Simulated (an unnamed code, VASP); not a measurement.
**Cross-check of BiTeI between VASP and the unnamed code**

One calculation is typed for both programs; each brings its own data sets. How far apart do they land? The cell is taken from a series of runs on this material, whose earlier steps may have relaxed, scaled, displaced or heated it; both programs get it as it stands.

Calculated with the unnamed code; plane waves, with VASP 6.6.1 beside it; PBE0.

### Step 1. The structure

It takes space group P3m1 (No. 156, trigonal). The conventional cell has a = 4.339 Å, b = 4.339 Å, c = 6.854 Å, α = 90.00°, β = 90.00°, γ = 120.00°. Nearest to Bi lie 3 Te at 3.02 Å and 3 I at 3.25 Å. Nearest to Te lie 3 Bi at 3.02 Å. Nearest to I lie 3 Bi at 3.25 Å. Farther neighbours and most contacts between anions are not listed.

### Step 2. The unnamed code: single point, PBE0

The unnamed code runs on its PAW soft_1 files.

With cell and atoms fixed, the geometry can't cause a difference; cores, projectors, grids and the points listed under the comparison can.

File input.yaml:

```yaml
crystal:
  lattice:
    - [4.3391, 0.0, 0.0]
    - [-2.16955, 3.757771, 0.0]
    - [0.0, 0.0, 6.854]
  atoms:
    - { symbol: Bi, position: [0.0, 0.0, 0.921036962] }
    - { symbol: Te, position: [0.6666666667, 0.3333333333, 0.6749445751] }
    - { symbol: I, position: [0.3333333333, 0.6666666667, 0.2233184529] }
kpoints:
  mp_grid: { grid: [6, 6, 2] }
  band_path:
    path:
      - [0.0, 0.0, 0.0]
      - [0.49999999, 1.0e-08, 0.0]
      - [0.33333333, 0.33333335, 0.0]
      - [0.0, 0.0, 0.5]
      - [0.49999999, 1.0e-08, 0.5]
      - [0.33333333, 0.33333335, 0.5]
      - [0.033333333, 0.033333335, 0.5]
    npoints: 1
hamiltonian:
  xc: pbe0
  pseudopotentials: { kind: paw, paw: { folder: soft_1 } }
scf:
  occupations: { method: fixed }
  n_extra_bands: 5
output:
  eigenvalues: true
```

Command:

```
dft run input.yaml --threads 3 --pin off --max-ram 92160MiB --backend cuda --events-out ev --progress --plain --runs-dir out --devices 1 --max-vram 13GiB
```

Numbers of over 12 decimals in the logs are rounded to 6 here.

The program printed:

```text
scf.n_extra_bands = 5 over 24 filled bands (N_el = 48.0): the run solves 29 bands
GPUs: using 1 of 1 available (devices: 1).
Engine: dft, x86_64-unknown-linux-gnu
Pseudopotentials: kind: paw
Pseudopotential: Bi, paw, valence charge 15, recommended cutoff 420 eV (normal), soft_1/Bi.paw
Pseudopotential: Te, paw, valence charge 16, recommended cutoff 420 eV (normal), soft_1/Te.paw
Pseudopotential: I, paw, valence charge 17, recommended cutoff 420 eV (normal), soft_1/I.paw
Functional definition: PBE0
  parameter a = 0.25
  parameter kappa = 0.804
  parameter beta = 0.066725
  exchange = (1 - a)*pbe_x(kappa = kappa, mu = beta*pi^2/3) + a*exact_x
  correlation = pbe_c(beta = beta)
davidson cushion auto → on  (no smearing: the cushion is to keep the highest requested band from converging to the state above it; pin scf.eigensolver.cushion to override)
device memory: the entry about to start is reckoned to put 0.9 GiB on a device that reports 53.3 GiB free (of which the cap on the GPU budget leaves the run 13.0 GiB)
GPU FFT provider: cuFFT
GPU libraries: cuBLAS 13.8.2, cuFFT 12.4.0, cuSOLVER 12.3.4
Crystal: 3 atoms, lattice volume = 111.757 Å³
Basis set: ecut = 420 eV, 2213 PW (Γ)
Bands: 29, of which v1, the nominal top of the filled ones, is band 24 counted from 1 (23 counted from 0)
Symmetry: 6 space group operations
Space group: P3m1 (ITA 156), of the structure as read, at distance tolerance 4.8e-5 Å
k-points: 14 of 72 (time reversal used)
Non-local potential: Bi, projectors of the file, l = 0: 2, l = 1: 2, l = 2: 2, l = 3: 1
Non-local potential: Te, projectors of the file, l = 0: 2, l = 1: 2, l = 2: 2, l = 3: 1
Non-local potential: I, projectors of the file, l = 0: 2, l = 1: 2, l = 2: 2, l = 3: 1
PAW form: soft (Blöchl's): semilocal exchange-correlation on the pseudo side does not see the compensation charge
PAW frozen core: Bi, regenerated for the run's functional, and the local potential with it (the file was generated under x = pbe(κ = 0.804, μ = 0.219515), c = pbe(β = 0.066725))
PAW frozen core: Te, regenerated for the run's functional, and the local potential with it (the file was generated under x = pbe(κ = 0.804, μ = 0.219515), c = pbe(β = 0.066725))
PAW frozen core: I, regenerated for the run's functional, and the local potential with it (the file was generated under x = pbe(κ = 0.804, μ = 0.219515), c = pbe(β = 0.066725))
PAW one-centre angular grid: Bi, 590 points (default); XC on 64 Gauss nodes
PAW one-centre angular grid: Te, 590 points (default); XC on 64 Gauss nodes
PAW one-centre angular grid: I, 590 points (default); XC on 64 Gauss nodes
Initial density: superposition of atomic densities (chi_scale 0.1, normalization cell, long waves kept (reshape's long-wave potential 0.16 eV rms))
Initial wavefunctions: pseudopotential atomic-orbital guess
GPU buffer pool allocated for 43200 grid points (all kernels)
GPU transforms: local potential and band sums: pruned to the plane-wave sphere, on 30×30×45
Functional: x = pbe(κ = 0.804, μ = 0.219515), c = pbe(β = 0.066725), warm-up for x = 0.75 pbe(κ = 0.804, μ = 0.219515) + 0.25 exact, c = pbe(β = 0.066725)
SCF iter   1: F=—  HF=-26895.223023 eV  |F-HF|=—  |Δ(HF+E_count)|=         —  Δρ=4.47e-2  dr2=1.11e1  ethr=1.00e-1  ⟨swp⟩=7.6  Hψ=1211  notcnv=0
preconditioner: auto → none  [insulator: Δε(μ)=1.091 eV  Ē_g=8.867 eV  n_scr=22 (ndim 8)  ℏωp=14.9 eV  f_vac=0.036]
SCF iter   2: F=—  HF=-26896.643167 eV  |F-HF|=—  |Δ(HF+E_count)|=    1.42e0  Δρ=4.54e-2  dr2=1.26e1  ethr=2.32e-2  ⟨swp⟩=5.0  Hψ=1157  notcnv=0  defer=1
iter 3 solved again at ethr=1.75e-3 eV; its pass at ethr=2.32e-2 eV (dr2=8.41e-1 eV) is discarded
SCF iter   3: F=—  HF=-26893.533121 eV  |F-HF|=—  |Δ(HF+E_count)|=    3.11e0  Δρ=1.40e-2  dr2=8.38e-1  ethr=1.75e-3  ⟨swp⟩=2.5  Hψ=1875  notcnv=0  defer=1
SCF iter   4: F=—  HF=-26893.387429 eV  |F-HF|=—  |Δ(HF+E_count)|=   1.46e-1  Δρ=9.61e-3  dr2=2.30e-1  ethr=1.75e-3  ⟨swp⟩=3.0  Hψ=922  notcnv=0
SCF iter   5: F=—  HF=-26893.429031 eV  |F-HF|=—  |Δ(HF+E_count)|=   4.16e-2  Δρ=7.31e-3  dr2=2.71e-1  ethr=4.80e-4  ⟨swp⟩=4.5  Hψ=1145  notcnv=0  defer=1
SCF iter   6: F=—  HF=-26893.391041 eV  |F-HF|=—  |Δ(HF+E_count)|=   3.80e-2  Δρ=4.76e-3  dr2=1.27e-1  ethr=4.80e-4  ⟨swp⟩=2.1  Hψ=897  notcnv=0
SCF iter   7: F=—  HF=-26893.365560 eV  |F-HF|=—  |Δ(HF+E_count)|=   2.55e-2  Δρ=2.10e-3  dr2=2.35e-2  ethr=2.64e-4  ⟨swp⟩=3.1  Hψ=937  notcnv=0
SCF iter   8: F=—  HF=-26893.359951 eV  |F-HF|=—  |Δ(HF+E_count)|=   5.61e-3  Δρ=3.83e-4  dr2=5.93e-4  ethr=4.91e-5  ⟨swp⟩=3.9  Hψ=1001  notcnv=0
SCF iter   9: F=-26893.359773 eV  HF=-26893.359854 eV  |F-HF|=8.12e-5  |Δ(HF+E_count)|=   9.69e-5  Δρ=1.34e-4  dr2=9.46e-5  ethr=1.24e-6  ⟨swp⟩=4.0  Hψ=1032  notcnv=0  defer=1
SCF 1 stopped early in 9 iterations: F = -26893.359773 eV  dr2 = 9.46e-5
  greatest PAW one-centre occupation: 0.999 electrons in one spin orbital (limit 2), on the I atom at site 2 (counted from 0), in its partial waves of l = 2
device memory: the entry about to start is reckoned to put 1.5 GiB on a device that reports 53.2 GiB free (of which the cap on the GPU budget leaves the run 13.0 GiB)
GPU FFT provider: cuFFT
GPU libraries: cuBLAS 13.8.2, cuFFT 12.4.0, cuSOLVER 12.3.4
Initial density: handed on by an earlier stage of this run
Initial wavefunctions: those handed on with the density
GPU buffer pool allocated for 43200 grid points (all kernels)
GPU transforms: local potential and band sums: pruned to the plane-wave sphere, on 30×30×45
Functional: x = 0.75 pbe(κ = 0.804, μ = 0.219515) + 0.25 exact, c = pbe(β = 0.066725)
Exchange kernel: α = 0.2500, full range, Wigner–Seitz truncation, v(0) = 13374.3377 eV·Å³, q-mesh 6×6×2, nearest image of the exchange supercell L = 13.71 Å, pair-density grid 20×20×30, without the augmentation charges, whose exchange is taken in its separable form by FFT convolution over the k-point mesh (sized by the pseudopotential files, 27×27×48 at the most), smooth part of the exact exchange by density-matrix convolution in up to 4.08 GiB of GPU memory as planned if the GPU has room (build and FFT work areas not counted)
Frozen-core exchange: fock
[...]
preconditioner: auto → none  [insulator: Δε(μ)=2.191 eV  Ē_g=10.895 eV  n_scr=22 (ndim 8)  ℏωp=14.9 eV  f_vac=0.050]
[...]
SCF iter   4: F=—  HF=-26901.179770 eV  |F-HF|=—  |Δ(HF+E_count)|=   1.25e-2  Δρ=7.43e-4  dr2=8.51e-4  ethr=1.97e-6  ⟨swp⟩=4.0  Hψ=1335  notcnv=0
SCF iter   5: F=—  HF=-26901.179623 eV  |F-HF|=—  |Δ(HF+E_count)|=   1.47e-4  Δρ=3.30e-4  dr2=3.73e-4  ethr=1.55e-6  ⟨swp⟩=2.0  Hψ=896  notcnv=0
SCF iter   6: F=—  HF=-26901.179555 eV  |F-HF|=—  |Δ(HF+E_count)|=   6.77e-5  Δρ=1.13e-4  dr2=1.66e-4  ethr=5.50e-7  ⟨swp⟩=3.0  Hψ=938  notcnv=0
SCF iter   7: F=—  HF=-26901.180068 eV  |F-HF|=—  |Δ(HF+E_count)|=   5.13e-4  Δρ=1.43e-4  dr2=6.33e-5  ethr=1.19e-7  ⟨swp⟩=4.0  Hψ=1321  notcnv=0
SCF iter   8: F=—  HF=-26901.180056 eV  |F-HF|=—  |Δ(HF+E_count)|=   1.22e-5  Δρ=4.62e-5  dr2=2.12e-5  ethr=1.07e-7  ⟨swp⟩=3.0  Hψ=983  notcnv=0
SCF iter   9: F=—  HF=-26901.180085 eV  |F-HF|=—  |Δ(HF+E_count)|=   2.87e-5  Δρ=6.67e-5  dr2=1.97e-5  ethr=2.65e-8  ⟨swp⟩=3.2  Hψ=1054  notcnv=0
SCF iter  10: F=-26901.180077 eV  HF=-26901.180080 eV  |F-HF|=3.09e-6  |Δ(HF+E_count)|=   4.39e-6  Δρ=3.18e-5  dr2=3.73e-6  ethr=2.65e-8  ⟨swp⟩=3.4  Hψ=991  notcnv=0
SCF 2 stopped early in 10 iterations: F = -26901.180077 eV  dr2 = 3.73e-6
hybrid outer 1: dexx = +1.540e-2 eV, tail = 5.12e-5 eV
GPU FFT provider: cuFFT
GPU libraries: cuBLAS 13.8.2, cuFFT 12.4.0, cuSOLVER 12.3.4
GPU buffer pool allocated for 43200 grid points (all kernels)
GPU transforms: local potential and band sums: pruned to the plane-wave sphere, on 30×30×45
Exchange kernel: α = 0.2500, full range, Wigner–Seitz truncation, v(0) = 13374.3377 eV·Å³, q-mesh 6×6×2, nearest image of the exchange supercell L = 13.71 Å, pair-density grid 20×20×30, without the augmentation charges, whose exchange is taken in its separable form by FFT convolution over the k-point mesh (sized by the pseudopotential files, 27×27×48 at the most), smooth part of the exact exchange by density-matrix convolution in up to 4.08 GiB of GPU memory as planned if the GPU has room (build and FFT work areas not counted)
Frozen-core exchange: fock
SCF iter   1: F=—  HF=-26901.179784 eV  |F-HF|=—  |Δ(HF+E_count)|=         —  Δρ=3.65e-5  dr2=1.62e-6  ethr=5.33e-7  ⟨swp⟩=2.4  Hψ=906  notcnv=0
preconditioner: auto → none  [insulator: Δε(μ)=2.225 eV  Ē_g=10.887 eV  n_scr=22 (ndim 8)  ℏωp=14.9 eV  f_vac=0.051]
SCF iter   2: F=—  HF=-26901.179785 eV  |F-HF|=—  |Δ(HF+E_count)|=   1.67e-6  Δρ=2.09e-5  dr2=3.92e-7  ethr=2.88e-9  ⟨swp⟩=4.4  Hψ=1434  notcnv=0
SCF iter   3: F=-26901.179785 eV  HF=-26901.179785 eV  |F-HF|=4.28e-8  |Δ(HF+E_count)|=   1.51e-8  Δρ=5.21e-6  dr2=6.32e-8  ethr=7.89e-10  ⟨swp⟩=3.4  Hψ=1049  notcnv=0
SCF 3 converged in 3 iterations: F = -26901.179785 eV  dr2 = 6.32e-8
hybrid outer 2: dexx = +1.276e-6 eV, tail = 1.54e-7 eV, Δε = 2.76e-3 eV (about 1.98e-4 eV left of the loop's levels)
the search or the solves at the SCF's close seem to have found levels that the self-consistency loop had missed (the run counts 1). By its estimate they hold under 1e-12 electrons; where the run keeps them, the occupations were computed again with them
device memory: the entry about to start is reckoned to put 0.5 GiB on a device that reports 57.4 GiB free (of which the cap on the GPU budget leaves the run 13.0 GiB)
NSCF: frozen V_eff on 7 k-points
hybrid SCF converged: 2 outer / 13 inner (+9 warm-up), last move |dexx| = 1.28e-6 eV, tail = 1.54e-7 eV
Stability not checked: this state was not tested for a lower state beside it, because the functional holds exact exchange (a hybrid, or Hartree-Fock), whose exchange loop this test does not read (fock_operator; see scf.lower_state_search)
Free energy (F): -26901.179785 eV
Frozen-core exchange: fock
Harris-Foulkes:  -26901.179785 eV  (|F-HF|=4.28e-8)
Internal energy: -26901.179785 eV  (E = F + TS)
E sigma→0 (E₀):  -26901.179785 eV
Fermi energy:    6.751191 eV
--- Per-component energies (eV) ---
  E_band       = -886.717765
  E_kinetic    = 581.611302
  E_local      = -5339.399659  (includes V_loc(G=0)·N_el)
  E_nonlocal   = 585.606603
  E_hartree    = 2380.458334
  E_xc         = -295.099142
  E_vxc        = -266.342373  (∫ρ·V_xc dr)
  E_exx        = -149.935945  (= α·E_x^exact, valence–valence)
  E_paw        = -20060.998151  (= ΣΔE_a)
  E_vpaw       = -909.239537  (= ΣTr[D̂ρ^β])
  E_aug_tail   = -0.002216  (compensation charges beyond the density's cutoff)
  E_ewald      = -4603.092693
  E_core_change = -0.328219  (= ΣΔE_core)
  E_smearing   = -0.000000  (= −TS)
  E_closure    = -0.000000  (closes the sum)
  Σ components = -26901.179785   (vs F -26901.179785, Δ=3.64e-12)
--- Band table (eV; the first three rows and the last of 14) ---
  k-point 0: bands = [... 20 lower, 5.0374, 5.6390, 5.6390, 5.8334, 9.4155, 9.9429, 9.9429, 14.0157, ... 1 higher]
  k-point 1: bands = [... 20 lower, 4.9226, 5.8710, 5.8710, 6.7512, 8.9758, 9.6200, 9.6200, 13.5672, ... 1 higher]
  k-point 2: bands = [... 20 lower, 4.4488, 5.7814, 5.7905, 6.3966, 9.4989, 10.2049, 10.2515, 13.5017, ... 1 higher]
  k-point 13: bands = [... 20 lower, 2.4659, 5.4368, 5.6824, 6.1472, 9.8640, 10.4534, 10.9172, 14.8125, ... 1 higher]
```

The job ended after 22 s (1 × NVIDIA H100 80GB HBM3 (shared by up to 6 runs) with 3 threads of AMD EPYC 7R13 (Zen 3), shared host; peak memory 1.3 GiB).

[end of part 1 of 2]

[Lines on the potential files, build, host, timing and source positions are cut from VASP's logs without a mark.]

[Logs are printed without paths, hosts, clocks, repeated set-up lines and the standing remarks that a program may print on its own settings, such as how far it seeks lower states.]

[Hosts, paths, dates, database ids (printed as entryN), source tags and the programs' standing remarks are cut or masked in the printed files.]

[VASP runs that did not converge can be left out without a line of their own.]
